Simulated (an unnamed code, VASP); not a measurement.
## AlIr: VASP beside the unnamed code

Wanted: the spread between two codes on one cell, functional and k mesh. The cell is taken from a series of runs on this material, whose earlier steps may have relaxed, scaled, displaced or heated it; both programs get it as it stands.

Main program and level: unnamed code; plane waves, with VASP 6.6.1 beside it; PBEsol.

## (1) The starting structure

It takes space group Pm-3m (No. 221, cubic). The conventional cell has a = 2.995 Å, b = 2.995 Å, c = 2.995 Å, α = 90.00°, β = 90.00°, γ = 90.00°. Nearest to Al lie 8 Ir at 2.59 Å. Nearest to Ir lie 8 Al at 2.59 Å. Farther neighbours are not listed.

## (2) VASP: relaxation of cell and atoms, PBEsol, pair 1

The relaxed volume is the usual yardstick between codes: in a stiff, nearly cubic crystal its relative difference is about their pressure difference at one cell divided by the bulk modulus.

Lines of VASP's logs that name or quote its potential files are left out.

INCAR

```
SYSTEM = AlIr
PREC = Accurate
ENCUT = 500
EDIFF = 1E-07
NELM = 120
ISMEAR = 0
SIGMA = 0.1
LREAL = .FALSE.
ALGO = Normal
GGA = PS
NBANDS = 12
LASPH = .TRUE.
LORBIT = 11
LWAVE = .FALSE.
LCHARG = .FALSE.
ISIF = 3
IBRION = 2
NSW = 80
EDIFFG = -0.005
GGA_COMPAT = .FALSE.
NELMIN = 4
KPAR = 2
```

POSCAR

```
AlIr
1.0
    2.9945550000      0.0000000000      0.0000000000
    0.0000000000      2.9945550000      0.0000000000
    0.0000000000      0.0000000000      2.9945550000
Al Ir
1 1
Direct
    0.0000000000      0.0000000000      0.0000000000
    0.5000000000      0.5000000000      0.5000000000
```

KPOINTS

```
Automatic mesh
0
Gamma
12 12 12
0 0 0
```

The projector-augmented-wave data sets are Al and Ir (PBE family, release 64).

On the command line:

```
$ mpirun -np 2 vasp_std
```

Numbers of over 12 decimals in the logs are rounded to 6 here.

What it wrote:

```text
[banner, memory and clock lines left out]
running    2 mpi-ranks, on    1 nodes
 distrk:  each k-point on    1 cores,    2 groups
 distr:  one band on    1 cores,    1 groups

 POSCAR found type information on POSCAR AlIr
 POSCAR found :  2 types and       2 ions
|                                                                             |
|               ----> ADVICE to this user running VASP <----                  |
|                                                                             |
|     You enforced a specific xc type in the INCAR file but a different       |
|     [... a line on the potential file left out ...]
|     I HOPE YOU KNOW WHAT YOU ARE DOING!                                     |
|                                                                             |

 LDA part: xc-table for (Slater+PW92), standard interpolation
 POSCAR, INCAR and KPOINTS ok, starting setup
 FFT: planning ... GRIDC
 FFT: planning ... GRID_SOFT
 FFT: planning ... GRID
 WAVECAR not read
 entering main loop
       N       E                     dE             d eps       ncg     rms          rms(c)
DAV:   1     0.576186756999E+02    0.57619E+02   -0.51501E+03  2024   0.863E+02
DAV:   2    -0.143367333275E+02   -0.71955E+02   -0.64049E+02  2060   0.203E+02
DAV:   3    -0.165413504022E+02   -0.22046E+01   -0.21849E+01  2544   0.403E+01
DAV:   4    -0.165708146559E+02   -0.29464E-01   -0.29456E-01  2288   0.457E+00
DAV:   5    -0.165716220641E+02   -0.80741E-03   -0.80739E-03  2484   0.808E-01    0.140E+01
DAV:   6    -0.158842504149E+02    0.68737E+00   -0.32157E+00  2436   0.186E+01    0.271E+00
DAV:   7    -0.158250756008E+02    0.59175E-01   -0.10304E-01  2304   0.335E+00    0.198E+00
DAV:   8    -0.157984098920E+02    0.26666E-01   -0.14575E-02  2260   0.931E-01    0.223E-01
DAV:   9    -0.157980471811E+02    0.36271E-03   -0.52022E-04  2560   0.195E-01    0.991E-02
DAV:  10    -0.157980443830E+02    0.27981E-05   -0.37752E-05  2412   0.630E-02    0.709E-03
DAV:  11    -0.157980437995E+02    0.58347E-06   -0.23514E-06  2508   0.159E-02    0.234E-03
DAV:  12    -0.157980435691E+02    0.23036E-06   -0.75720E-08  1368   0.200E-03    0.408E-04
DAV:  13    -0.157980435467E+02    0.22413E-07   -0.69236E-09  1236   0.856E-04
   1 F= -.15798044E+02 E0= -.15797138E+02  d E =-.157980E+02
 curvature:   0.00 expect dE= 0.000E+00 dE for cont linesearch  0.000E+00
 trial: gam= 0.00000 g(F)=  0.000E+00 g(S)=  0.204E-02 ort = 0.000E+00 (trialstep = 0.100E+01)
 search vector abs. value=  0.204E-02
 bond charge predicted
       N       E                     dE             d eps       ncg     rms          rms(c)
DAV:   1    -0.158105660796E+02   -0.12523E-01   -0.28809E-01  2228   0.722E+00    0.107E+00
DAV:   2    -0.157974312815E+02    0.13135E-01   -0.72076E-02  2352   0.286E+00    0.159E-01
DAV:   3    -0.157970962217E+02    0.33506E-03   -0.13526E-03  2316   0.401E-01    0.557E-02
DAV:   4    -0.157970199100E+02    0.76312E-04   -0.16660E-04  2216   0.725E-02    0.151E-02
DAV:   5    -0.157970228898E+02   -0.29798E-05   -0.13575E-05  2516   0.330E-02    0.733E-03
DAV:   6    -0.157970240736E+02   -0.11838E-05   -0.87707E-07  2376   0.911E-03    0.128E-03
DAV:   7    -0.157970242947E+02   -0.22114E-06   -0.61278E-08  1248   0.153E-03    0.348E-04
DAV:   8    -0.157970243033E+02   -0.85637E-08   -0.67488E-09  1092   0.761E-04
   2 F= -.15797024E+02 E0= -.15796160E+02  d E =0.101924E-02
 trial-energy change:    0.001019  1 .order    0.001049   -0.002037    0.004135
 step:   0.3365(harm=  0.3300)  dis= 0.00000  next Energy=   -15.798387 (dE=-0.344E-03)
 bond charge predicted
       N       E                     dE             d eps       ncg     rms          rms(c)
DAV:   1    -0.158043899579E+02   -0.73657E-02   -0.12677E-01  2224   0.478E+00    0.670E-01
DAV:   2    -0.157985928887E+02    0.57971E-02   -0.33002E-02  2372   0.193E+00    0.104E-01
DAV:   3    -0.157984293190E+02    0.16357E-03   -0.64676E-04  2304   0.276E-01    0.450E-02
DAV:   4    -0.157983898403E+02    0.39479E-04   -0.75688E-05  2200   0.492E-02    0.120E-02
DAV:   5    -0.157983899479E+02   -0.10756E-06   -0.63143E-06  2552   0.229E-02    0.442E-03
DAV:   6    -0.157983901107E+02   -0.16285E-06   -0.43450E-07  2364   0.669E-03    0.843E-04
DAV:   7    -0.157983900703E+02    0.40459E-07   -0.28949E-08  1104   0.112E-03
   3 F= -.15798390E+02 E0= -.15797500E+02  d E =-.346524E-03
 curvature:  -0.17 expect dE=-0.232E-07 dE for cont linesearch -0.232E-07
 trial: gam= 0.00000 g(F)=  0.155E-65 g(S)=  0.141E-06 ort =-0.169E-04 (trialstep = 0.867E+00)
 search vector abs. value=  0.141E-06
 reached required accuracy - stopping structural energy minimisation
```

From OUTCAR (step 2):

```text
ion  position               nearest neighbor table
   1  0.000  0.000  0.000-   2 2.59   2 2.59   2 2.59   2 2.59   2 2.59   2 2.59   2 2.59   2 2.59

  LATTYP: Found a simple cubic cell.
 ALAT       =     2.9945550000

 Subroutine GETGRP returns: Found 48 space group operations
 (whereof 48 operations were pure point group operations)

The static configuration has the point symmetry O_h .

 Found     84 irreducible k-points:

   k-points           NKPTS =     84   k-points in BZ     NKDIM =     84   number of bands    NBANDS=     12

   dimension x,y,z NGX =    24 NGY =   24 NGZ =   24
   dimension x,y,z NGXF=    48 NGYF=   48 NGZF=   48

   ENCUT  =  500.0 eV  36.75 Ry    6.06 a.u.   5.46  5.46  5.46*2*pi/ulx,y,z

   NELECT =      12.0000    total number of electrons

 k-points in reciprocal lattice and weights: Automatic mesh
   0.00000000  0.00000000  0.00000000       0.001
   0.08333333  0.00000000  0.00000000       0.003
   0.16666667  0.00000000  0.00000000       0.003
   0.25000000  0.00000000  0.00000000       0.003
   0.33333333  0.00000000  0.00000000       0.003
   0.41666667  0.00000000  0.00000000       0.003
   0.50000000  0.00000000  0.00000000       0.002
   0.08333333  0.08333333  0.00000000       0.007
   0.16666667  0.08333333  0.00000000       0.014
[...]
0.50000000  0.50000000  0.41666667       0.003
   0.50000000  0.50000000  0.50000000       0.001

 average (electrostatic) potential at core
       1 -69.6073       2 -47.9536

 E-fermi :  10.8404

 k-point     1 :       0.0000    0.0000    0.0000
  band No.  band energies     occupation
    ...
      2       4.9133      2.00000
      3       4.9133      2.00000
      4       9.0084      2.00000
      5       9.0084      2.00000
      6       9.0084      2.00000
      7      15.0840      0.00000
      8      15.0840      0.00000
      9      15.0840      0.00000
     10      20.7042      0.00000
     11      20.7042      0.00000
    ...

 k-point     2 :       0.0833    0.0000    0.0000
  band No.  band energies     occupation
    ...
      2       4.9598      2.00000
      3       4.9700      2.00000
      4       8.8251      2.00000
      5       8.8251      2.00000
      6       9.0267      2.00000
      7      14.4028      0.00000
      8      15.3700      0.00000
      9      15.3700      0.00000
     10      20.3456      0.00000
     11      21.0907      0.00000
    ...

 k-point     3 :       0.1667    0.0000    0.0000
  band No.  band energies     occupation
    ...
      2       5.0878      2.00000
      3       5.0909      2.00000
      4       8.3846      2.00000
      5       8.3846      2.00000
      6       9.0773      2.00000
      7      13.0754      0.00000
      8      16.1176      0.00000
      9      16.1176      0.00000
     10      19.4795      0.00000
     11      21.4955      0.00000
    ...

  Total        0.0013948      0.0013948      0.0013948     -0.0000000     -0.0000000     -0.0000000
  in kB        0.0835581      0.0835581      0.0835581     -0.0000000     -0.0000000     -0.0000000
  external PRESSURE =       0.0835581 kB  Pullay stress =       0.0000000 kB

  energy-cutoff  :      500.00
  volume of cell :       26.74
      direct lattice vectors                 reciprocal lattice vectors
     2.990477072 -0.000000000 -0.000000000     0.334394806  0.000000000 -0.000000000
    -0.000000000  2.990477072 -0.000000000     0.000000000  0.334394806  0.000000000
     0.000000000 -0.000000000  2.990477072     0.000000000  0.000000000  0.334394806

 POSITION                                       TOTAL-FORCE (eV/Angst)
 -----------------------------------------------------------------------------------
      0.00000      0.00000      0.00000        -0.000000      0.000000      0.000000
      1.49524      1.49524      1.49524         0.000000     -0.000000      0.000000
 -----------------------------------------------------------------------------------
    total drift:                                0.000000     -0.000000     -0.000000

  FREE ENERGIE OF THE ION-ELECTRON SYSTEM (eV)
  ---------------------------------------------------
  free  energy   TOTEN  =       -15.7983900703 eV

  energy  without entropy=      -15.7966096900  energy(sigma->0) =      -15.79749988

 reached required accuracy - stopping structural energy minimisation

 total charge
# of ion       s       p       d       tot
------------------------------------------
    1        0.364   0.414   0.000   0.778
    2        0.640   0.673   7.258   8.571
--------------------------------------------------
tot          1.004   1.087   7.258   9.349

[... 3 further parts left out ...]
```

The run keeps the 48 symmetry operations of its start, so it cannot find a distortion of lower symmetry.

## (3) the unnamed code: relaxation of cell and atoms, PBEsol, pair 1

The unnamed code runs on its default PAW (the set named soft_2) files.

The same cell, functional, mesh and smearing now go to the unnamed code, which takes its cutoff from its data sets.

input.yaml

```yaml
crystal:
  lattice:
    - [2.99455485, 0.0, 0.0]
    - [0.0, 2.99455485, 0.0]
    - [0.0, 0.0, 2.99455485]
  atoms:
    - { symbol: Al, position: [0.0, 0.0, 0.0] }
    - { symbol: Ir, position: [0.5, 0.5, 0.5] }
kpoints:
  mp_grid: { grid: [12, 12, 12] }
hamiltonian:
  xc: pbesol
scf:
  occupations: { method: gaussian, width: 0.1 }
output:
  forces: true
  stress: true
  eigenvalues: true
  write_density: true
  write_potential: true
  elf: true
  volumetric_format: npy
relax:
  adjacent_minimum: "off"
  f_tol: 0.005
  max_steps: 80
  cell: { stress_tol: 0.05 }
```

On the command line:

```
$ dft run input.yaml --threads 4 --pin off --max-ram 7168MiB --backend cpu --events-out ev --progress --plain --runs-dir out
```

What it wrote:

```text
Engine: dft, aarch64-unknown-linux-gnu
Pseudopotentials: kind: paw
Pseudopotential: Al, paw, valence charge 3, recommended cutoff 420 eV (normal), Al.paw
Pseudopotential: Ir, paw, valence charge 17, recommended cutoff 420 eV (normal), Ir.paw
Functional definition: PBEsol
  exchange = pbesol_x
  correlation = pbesol_c
Crystal: 2 atoms, lattice volume = 26.853 Å³
Basis set: ecut = 420 eV, 515 PW (Γ), exchange–correlation on 48×48×48 points (8 copies of the dense FFT grid, shifted against one another)
Bands: 14, of which v1, the nominal top of the filled ones, is band 10 counted from 1 (9 counted from 0)
Symmetry: 48 space group operations
Space group: Pm-3m (ITA 221), of the structure as read, at distance tolerance 3.0e-5 Å
k-points: 84 of 1728
Non-local potential: Al, projectors of the file, l = 0: 2, l = 1: 2, l = 2: 1
Non-local potential: Ir, projectors of the file, l = 0: 3, l = 1: 2, l = 2: 2, l = 3: 1
PAW form: soft (Blöchl's): semilocal exchange-correlation on the pseudo side does not see the compensation charge
PAW frozen core: Al, regenerated for the run's functional, and the local potential with it (the file was generated under x = pbe(κ = 0.804, μ = 0.219515), c = pbe(β = 0.066725))
PAW frozen core: Ir, regenerated for the run's functional, and the local potential with it (the file was generated under x = pbe(κ = 0.804, μ = 0.219515), c = pbe(β = 0.066725))
PAW one-centre angular grid: Al, 110 points (default); XC on 64 Gauss nodes
PAW one-centre angular grid: Ir, 590 points (default); XC on 64 Gauss nodes
Initial density: superposition of atomic densities (neutral atoms: chi_scale 0, normalization atom), corrected by the library's trained network
Initial wavefunctions: pseudopotential atomic-orbital guess
Functional: x = pbesol(κ = 0.804, μ = 0.123457), c = pbesol(β = 0.046)
SCF iter   1: F=—  HF=-12325.435178 eV  |F-HF|=—  |Δ(HF+E_count)|=         —  Δρ=3.46e-3  dr2=1.59e-3  ethr=1.77e-3  ⟨swp⟩=4.3  Hψ=5516  notcnv=0
preconditioner: auto → none  [insulator: Δε(μ)=0.129 eV  Ē_g=9.659 eV  σ=0.100 eV  W_gap=0.63  n_scr=6 (ndim 8)  ℏωp=24.8 eV  f_vac=0.000  D(μ)=0.36/eV (n_scr^D=0)  ε∞_Penn≈7.6]
SCF iter   2: F=—  HF=-12325.435166 eV  |F-HF|=—  |Δ(HF+E_count)|=   1.23e-5  Δρ=1.50e-3  dr2=1.93e-4  ethr=7.97e-6  ⟨swp⟩=2.2  Hψ=2293  notcnv=0
SCF iter   3: F=—  HF=-12325.435152 eV  |F-HF|=—  |Δ(HF+E_count)|=   1.33e-5  Δρ=2.42e-4  dr2=4.18e-6  ethr=9.63e-7  ⟨swp⟩=2.0  Hψ=1560  notcnv=0
SCF iter   4: F=—  HF=-12325.435137 eV  |F-HF|=—  |Δ(HF+E_count)|=   1.52e-5  Δρ=2.83e-5  dr2=5.64e-8  ethr=2.09e-8  ⟨swp⟩=2.1  Hψ=1972  notcnv=0
iter 5 did not close the SCF: its close was put off for the readings that it lacked (scf_convergence_deferred on its scf_iter line)
SCF iter   5: F=-12325.435137 eV  HF=-12325.435137 eV  |F-HF|=1.82e-12  |Δ(HF+E_count)|=   4.31e-8  Δρ=1.27e-6  dr2=8.94e-11  ethr=2.82e-10  ⟨swp⟩=2.0  Hψ=1628  notcnv=0
SCF iter   6: F=-12325.435137 eV  HF=-12325.435137 eV  |F-HF|=7.28e-12  |Δ(HF+E_count)|=  3.27e-11  Δρ=2.04e-7  dr2=1.76e-12  ethr=1.00e-12  ⟨swp⟩=4.2  Hψ=5045  notcnv=0
SCF 1 converged in 6 iterations: F = -12325.435137 eV  dr2 = 1.76e-12
  greatest PAW one-centre occupation: 1.000 electrons in one spin orbital (limit 2), on the Ir atom at site 1 (counted from 0), in its partial waves of l = 0
relax step   1: F+E_penalty+E_count = -12325.43513726 eV  Δ(F+E_penalty+E_count) = +0.000e0 eV  max|allowed force component| = 6.469e-29 eV/Å  Δτ_max = 0.0000 Å  P = -1.355 GPa  Ω = 26.853 Å³  (6 SCF iters, accepted)
[...]
relax step   2: F+E_penalty+E_count = -12325.43571530 eV  Δ(F+E_penalty+E_count) = -5.780e-4 eV  max|allowed force component| = 1.809e-29 eV/Å  Δτ_max = 0.0000 Å  P = +0.641 GPa  Ω = 26.636 Å³  energy of the carried Pulay correction = +8.301e-5 eV  (6 SCF iters, dr2 threshold 2.00e-7 eV, accepted)
[...]
relax step   3: F+E_penalty+E_count = -12325.43582577 eV  Δ(F+E_penalty+E_count) = -1.105e-4 eV  max|allowed force component| = 6.278e-30 eV/Å  Δτ_max = 0.0000 Å  P = -0.006 GPa  Ω = 26.705 Å³  energy of the carried Pulay correction = +5.644e-5 eV  (6 SCF iters, dr2 threshold 2.00e-7 eV, accepted)
[...]
relax step   4: F+E_penalty+E_count = -12325.43576755 eV  Δ(F+E_penalty+E_count) = +5.822e-5 eV  max|allowed force component| = 2.087e-30 eV/Å  Δτ_max = 0.0000 Å  P = -0.006 GPa  Ω = 26.705 Å³  stress off target by 6.35e-3 GPa  SCF on the basis re-selected at this cell (its energy is not comparable with the rows above)  (8 SCF iters)
basis re-selected at this cell: Δ(F+E_penalty+E_count) = +5.822e-5 eV, ΔP = -0.000 GPa vs the last step (what re-selecting the basis moved, of the pressure what is left beyond the Pulay correction that the steps carried, after the strain that the cell walked since its last selection, with what the two solves' SCF thresholds leave and, on support functions, any second-order correction that the steps lacked; it is no measure of the basis error at this ecutwfc). The dense FFT grid was sized anew with the basis: this SCF ran on 20×20×20 points, the steps before it on 24×24×24, so part of this shift can come from that change (see relax.cell in the input reference). [rest of the remark cut]
SCF converged after 8 iterations
Free energy (F): -12325.435768 eV
Harris-Foulkes:  -12325.435768 eV  (|F-HF|=5.46e-12)
Internal energy: -12325.434002 eV  (E = F + TS)
E sigma→0 (E₀):  -12325.434885 eV
Entropy (-TS):   -0.001765 eV (-0.883 meV/atom)
Fermi energy:    18.999130 eV
--- Per-component energies (eV) ---
  E_band       = -161.297682
  E_kinetic    = 652.673705
  E_local      = -1627.414333  (includes V_loc(G=0)·N_el)
  E_nonlocal   = 85.742995
  E_hartree    = 649.397436
  E_xc         = -308.454216
  E_vxc        = -332.191990  (∫ρ·V_xc dr)
  E_paw        = -9544.011361  (= ΣΔE_a)
  E_vpaw       = -238.902989  (= ΣTr[D̂ρ^β])
  E_aug_tail   = 0.000058  (compensation charges beyond the density's cutoff)
  E_ewald      = -2233.652711
  E_core_change = 0.284424  (= ΣΔE_core)
  E_smearing   = -0.001765  (= −TS)
  E_closure    = 0.000000  (closes the sum)
  Σ components = -12325.435768   (vs F -12325.435768, Δ=0.00e0)
--- Forces (eV/Å), atoms counted from 1 ---
  atom   1  Al     0.00000000     0.00000000    -0.00000000
  atom   2  Ir     0.00000000     0.00000000    -0.00000000
  max |Σ_I F_I| component: 4.24e-30 eV/Å
--- Stress (GPa, compression-positive) ---
       -0.006351       0.000000       0.000000
        0.000000      -0.006351      -0.000000
        0.000000      -0.000000      -0.006351
  P = ⅓ Tr σ = -0.0064 GPa (-0.064 kbar)
--- Band table (eV; the first three rows and the last of 84) ---
  k-point 0: bands = [... 6 lower, 13.0566, 17.1618, 17.1618, 17.1618, 23.2000, 23.2000, 23.2000, 28.8263]
  k-point 1: bands = [... 6 lower, 13.1139, 16.9776, 16.9776, 17.1802, 22.5261, 23.4866, 23.4866, 28.4472]
  k-point 2: bands = [... 6 lower, 13.2341, 16.5353, 16.5353, 17.2311, 21.2093, 24.2343, 24.2343, 27.5458]
  k-point 83: bands = [... 6 lower, 12.1508, 18.8186, 18.8186, 19.9959, 20.9454, 20.9454, 20.9454, 25.5201]
--- Relaxed structure (3 steps of the walk, 3 accepted, 1 SCFs on fresh bases) ---
  F+E_penalty+E_count = -12325.43576755 eV   max|allowed force component| = 2.087e-30 eV/Å   (the final SCF, on the basis selected at the relaxed cell)
  cell:  # Å, volume = 26.7052 Å³
    - [2.989042, 0.0, 0.0]
    - [0, 2.989042, 0]
    - [0.0, 0, 2.989042]
  atoms:
    - { symbol: Al, position: [0, 0, 0] }
    - { symbol: Ir, position: [0.5, 0.5, 0.5] }
```

The job ended after 2.2 s (4 threads of Arm Neoverse V2, shared host).

The column dr2 measures how far the density is from self-consistency, as an energy; F and HF (Harris–Foulkes) agree once it is small.

## (4) Side by side

Known differences besides the potentials themselves: the data sets hold 20 valence electrons in the unnamed code (on its default PAW (the set named soft_2) files) and 12 in VASP; the cutoff is 420 eV in the unnamed code and 500 eV in VASP; the unnamed code makes its cores anew for this functional, VASP keeps those of its PBE data sets; the unnamed code adds a Pulay correction to the stress that steers its cell, VASP none. Total energies have different zeros and are not compared.

Compared:

```
                                         quantity  unnamed  VASP  difference
                                      volume (Å³)   26.71  26.74     -0.14 %
edge a after relaxation, in the typed setting (Å)   2.989  2.990     -0.05 %
```

(Part 1 of 2 ends here.)

[Lines on the potential files, build, host, timing and source positions are cut from VASP's logs without a mark.]

[Logs are printed without paths, hosts, clocks, repeated set-up lines and the standing remarks that a program may print on its own settings, such as how far it seeks lower states.]

[Hosts, paths, dates, database ids (printed as entryN), source tags and the programs' standing remarks are cut or masked in the printed files.]

[VASP runs that did not converge can be left out without a line of their own.]
